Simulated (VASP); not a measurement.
# ScPt3 (Pm-3m) in VASP: single point with r2SCAN

Aim: the single point of ScPt3 with r2SCAN.

Program: VASP 6.6.1. These are calculated values, not measurements. Logs are shortened: lines on timing, memory, paths and dates and some standing lists are left out, and cuts for length are marked.

### 1 The cell of the first run

The structure is cubic, space group Pm-3m (No. 221). The conventional cell has a = 3.899 Å, b = 3.899 Å, c = 3.899 Å, α = 90.00°, β = 90.00°, γ = 90.00°. Sc (site symmetry m-3m) has 12 Pt at 2.76 Å within 3.6 Å. Pt (site symmetry 4/mmm) has 4 Sc at 2.76 Å and 8 Pt at 2.76 Å within 3.6 Å.

### 2 Single point, r2SCAN

File POSCAR:

```
ScPt3
1.0
    3.8986119600      0.0000000000      0.0000000000
    0.0000000000      3.8986119600      0.0000000000
    0.0000000000      0.0000000000      3.8986119600
Sc Pt
1 3
Direct
    0.0000000000      0.0000000000      0.0000000000
    0.0000000000      0.5000000000      0.5000000000
    0.5000000000      0.0000000000      0.5000000000
    0.5000000000      0.5000000000      0.0000000000
```

File INCAR.step1:

```
SYSTEM = ScPt3
PREC     = Accurate       ! precision mode
ENCUT    = 630            ! plane-wave cutoff, eV
ISMEAR   = -1             ! smearing method
SIGMA    = 0.1            ! smearing width, eV
LREAL    = .FALSE.        ! projectors in reciprocal space
LASPH    = .TRUE.         ! aspherical terms in the spheres
NELM     = 120            ! most SCF steps
NBANDS   = 40             ! bands
GGA      = PE             ! functional
ALGO     = Normal         ! electronic algorithm
EDIFF    = 1E-5           ! SCF threshold, eV
LWAVE    = .TRUE.         ! write WAVECAR
LCHARG   = .FALSE.        ! write CHGCAR
GGA_COMPAT= .FALSE.
```

File INCAR.step2:

```
SYSTEM = ScPt3
PREC     = Accurate       ! precision mode
ENCUT    = 630            ! plane-wave cutoff, eV
EDIFF    = 1E-6           ! SCF threshold, eV
ISMEAR   = -1             ! smearing method
SIGMA    = 0.1            ! smearing width, eV
LREAL    = .FALSE.        ! projectors in reciprocal space
LASPH    = .TRUE.         ! aspherical terms in the spheres
NELM     = 120            ! most SCF steps
ALGO     = Normal         ! electronic algorithm
ISIF     = 2              ! what is computed and relaxed
LWAVE    = .FALSE.        ! write WAVECAR
LCHARG   = .FALSE.        ! write CHGCAR
METAGGA  = R2SCAN         ! meta-GGA
LMIXTAU  = .TRUE.       
NBANDS   = 40             ! bands
ISTART   = 1            
GGA_COMPAT= .FALSE.
```

File KPOINTS:

```
regular mesh
0
G
  9 9 9
  0 0 0
```

Potentials or basis: VASP PAW PBE potentials, release 64 (Sc_sv, Pt_sv_GW).

Run with:

```console
> cat potpaw_PBE.64/Sc_sv/POTCAR potpaw_PBE.64/Pt_sv_GW/POTCAR > POTCAR
> cp INCAR.step1 INCAR
> mpirun -np 1 vasp_std > vasp.out
> cp INCAR.step2 INCAR
> mpirun -np 1 vasp_std > vasp.out
```

OUTCAR:

```text
SYSTEM = ScPt3
   PREC = Accurate
   ENCUT = 630
   EDIFF = 1E-6
   ISMEAR = -1
   LREAL = .FALSE.
   LASPH = .TRUE.
   NELM = 120
   ISIF = 2
   METAGGA = R2SCAN
   ISTART = 1

 ion  position               nearest neighbor table
   1  0.000  0.000  0.000-   2 2.76   3 2.76   4 2.76   2 2.76   3 2.76   2 2.76   4 2.76   2 2.76
                             3 2.76   4 2.76   3 2.76   4 2.76
   2  0.000  0.500  0.500-   1 2.76   3 2.76   4 2.76   1 2.76   4 2.76   1 2.76   3 2.76   1 2.76
                             3 2.76   4 2.76   4 2.76   3 2.76
   3  0.500  0.000  0.500-   1 2.76   2 2.76   4 2.76   1 2.76   4 2.76   2 2.76   4 2.76   4 2.76
                             1 2.76   2 2.76   1 2.76   2 2.76
   4  0.500  0.500  0.000-   1 2.76   2 2.76   3 2.76   2 2.76   3 2.76   1 2.76   3 2.76   3 2.76
                             1 2.76   2 2.76   2 2.76   1 2.76

  LATTYP: Found a simple cubic cell.
 ALAT       =     3.8986119600

  Lattice vectors:

 A1 = (   3.8986119600,   0.0000000000,   0.0000000000)
 A2 = (   0.0000000000,   3.8986119600,   0.0000000000)
 A3 = (   0.0000000000,   0.0000000000,   3.8986119600)

Analysis of symmetry for initial positions (statically):
=====================================================================
 Subroutine PRICEL returns:
 Original cell was already a primitive cell.

 Routine SETGRP: Setting up the symmetry group for a
 simple cubic supercell.

 Subroutine GETGRP returns: Found 48 space group operations
 (whereof 48 operations were pure point group operations)
 out of a pool of 48 trial point group operations.

The static configuration has the point symmetry O_h .

Analysis of symmetry for dynamics (positions and initial velocities):
=====================================================================
 Subroutine PRICEL returns:
 Original cell was already a primitive cell.

 Routine SETGRP: Setting up the symmetry group for a
 simple cubic supercell.

 Subroutine GETGRP returns: Found 48 space group operations
 (whereof 48 operations were pure point group operations)
 out of a pool of 48 trial point group operations.

The dynamic configuration has the point symmetry O_h .

 Subroutine INISYM returns: Found 48 space group operations
 (whereof 48 operations are pure point group operations),
 and found     1 'primitive' translations

----------------------------------------------------------------------------------------

                                     Primitive cell
[... 94 lines left out ...]
   NELM   =    120;   NELMIN=  2; NELMDL=  0     # of ELM steps
   EDIFF  = 0.1E-05   stopping-criterion for ELM
   LREAL  =      F    real-space projection
   EDIFFG = 0.1E-04   stopping-criterion for IOM
   NSW    =      0    number of steps for IOM
   IBRION =     -1    ionic relax: 0-MD 1-quasi-New 2-CG
   NFREE  =      0    steps in history (QN), initial steepest desc. (CG)
   ISIF   =      2    stress and relaxation
   ISYM   =      2    0-nonsym 1-usesym 2-fastsym
   POTIM  = 0.5000    time-step for ionic-motion
   TEBEG  =    0.0;   TEEND  =   0.0 temperature during run
   PSTRESS=    0.0 pullay stress
   NELECT =      65.0000    total number of electrons
   NUPDOWN=      -1.0000    fix difference up-down
   EMIN   =  10.00;   EMAX   =-10.00  energy-range for DOS
   EFERMI =   0.00;   METHOD = LEGACY
   ISMEAR =    -1;   SIGMA  =   0.10  broadening in eV -4-tet -1-fermi 0-gaus
   EFERMI_NEDOS =   21; number of points for ismear=-14 and -15
   IALGO  =     38    algorithm
   IMIX   =      4    mixing-type and parameters
     AMIX     =   0.40;   BMIX     =  1.00
     AMIX_MAG =   1.60;   BMIX_MAG =  1.00
  volume/ion in A,a.u.               =      14.81        99.97
  Fermi-wavevector in a.u.,A,eV,Ry     =   1.688376  3.190569 38.784970  2.850615
  Thomas-Fermi vector in A             =   2.770694
   LORBIT       =      0    0 simple, 1 ext, 2 COOP (PROOUT), +10 PAW based schemes
   METAGGA = R2SCAN    functional components
   LHFCALC =     F    Hartree Fock is set to
   AEXX    =    0.0000 exact exchange contribution
   IVDW    =     0    specifies the selected vdW correction
   LEPSILON=     F    determine dielectric tensor
   LRPA    =     F    only Hartree local field effects (RPA)
 non-spin polarized calculation
  energy-cutoff  :      630.00
  volume of cell :       59.26
 maximum number of plane-waves:      2152
 NGX is ok and might be reduce to    32
   NGX = 15   NGY = 15   NGZ = 15

 number of electron      65.0000005 magnetization

 Free energy of the ion-electron system (eV)
  ---------------------------------------------------
  ext. energy  EPLUGINS =         0.00000000
  ---------------------------------------------------
  free energy    TOTEN  =      -169.94383890 eV

  energy without entropy =     -169.87007691  energy(sigma->0) =     -169.90695791

 E-fermi :   9.9516     XC(G=0): -14.8457

 val. band max:        9.9405509043   @ k =   0.4444   0.1111   0.1111
 cond. band min:       9.9532910583   @ k =   0.2222   0.2222   0.0000
 fundamental gap:      0.0127401540
 Fermi energy:         9.9515542787

 k-point     1 :       0.0000    0.0000    0.0000
  band No.  band energies     occupation
      1     -90.7853      2.00000
      2     -90.7433      2.00000
      3     -90.7433      2.00000
      4     -44.5651      2.00000
      5     -44.5651      2.00000
      6     -44.5651      2.00000
[... 1021 lines left out ...]
     39      15.6867      0.00000
     40      16.1139      0.00000

 [... further k-points ...]

------------------------ aborting loop because EDIFF is reached ----------------------------------------

  FORCE on cell =-STRESS in cart. coord.  units (eV):
  Direction    XX          YY          ZZ          XY          YZ          ZX
  --------------------------------------------------------------------------------------
  -------------------------------------------------------------------------------------
  Total        5.8036556      5.8036556      5.8036556     -0.0000000      0.0000000     -0.0000000
  in kB      156.9214025    156.9214025    156.9214025     -0.0000000      0.0000000     -0.0000000
  external PRESSURE =     156.9214025 kB  Pullay stress =       0.0000000 kB

 VOLUME and BASIS-vectors are now :
 -----------------------------------------------------------------------------
  energy-cutoff  :      630.00
  volume of cell :       59.26
      direct lattice vectors                 reciprocal lattice vectors
     3.898611960  0.000000000  0.000000000     0.256501547  0.000000000  0.000000000
     0.000000000  3.898611960  0.000000000     0.000000000  0.256501547  0.000000000
     0.000000000  0.000000000  3.898611960     0.000000000  0.000000000  0.256501547

 POSITION                                       TOTAL-FORCE (eV/Angst)
 -----------------------------------------------------------------------------------
      0.00000      0.00000      0.00000         0.000000      0.000000      0.000000
      0.00000      1.94931      1.94931         0.000000      0.000000      0.000000
      1.94931      0.00000      1.94931         0.000000      0.000000      0.000000
      1.94931      1.94931      0.00000         0.000000      0.000000      0.000000
 -----------------------------------------------------------------------------------
    total drift:                                0.000000     -0.000000     -0.000000

  FREE ENERGIE OF THE ION-ELECTRON SYSTEM (eV)
  ---------------------------------------------------
  free  energy   TOTEN  =      -169.9438388958 eV

  energy  without entropy=     -169.8700769147  energy(sigma->0) =     -169.90695791
```

OUTCAR.step1:

```text
SYSTEM = ScPt3
   PREC = Accurate
   ENCUT = 630
   ISMEAR = -1
   LREAL = .FALSE.
   LASPH = .TRUE.
[... 1264 lines left out ...]
      0.00000      1.94931      1.94931         0.000000      0.000000      0.000000
      1.94931      0.00000      1.94931         0.000000      0.000000      0.000000
      1.94931      1.94931      0.00000         0.000000      0.000000      0.000000
 -----------------------------------------------------------------------------------
    total drift:                                0.000000     -0.000000     -0.000000

  FREE ENERGIE OF THE ION-ELECTRON SYSTEM (eV)
  ---------------------------------------------------
  free  energy   TOTEN  =       -28.3650137090 eV

  energy  without entropy=      -28.2873450078  energy(sigma->0) =      -28.32617936
```

Run time: 1.9 min. Hardware: 1 thread of Intel Xeon 6975P-C (Granite Rapids), shared host; peak memory 0.25 GiB.

Results:

| Quantity | Value |
| --- | --- |
| Free energy | -169.9438 eV |
| Pressure | 15.7 GPa |
| Band gap on the k mesh | zero (an odd number of electrons rules out a gap without spin polarisation) |

Caveat: the cell stands under pressure; the PAW data sets were made with another functional, which shifts forces and pressure a little; spin-orbit coupling is left out, which moves the levels of the heavy elements.
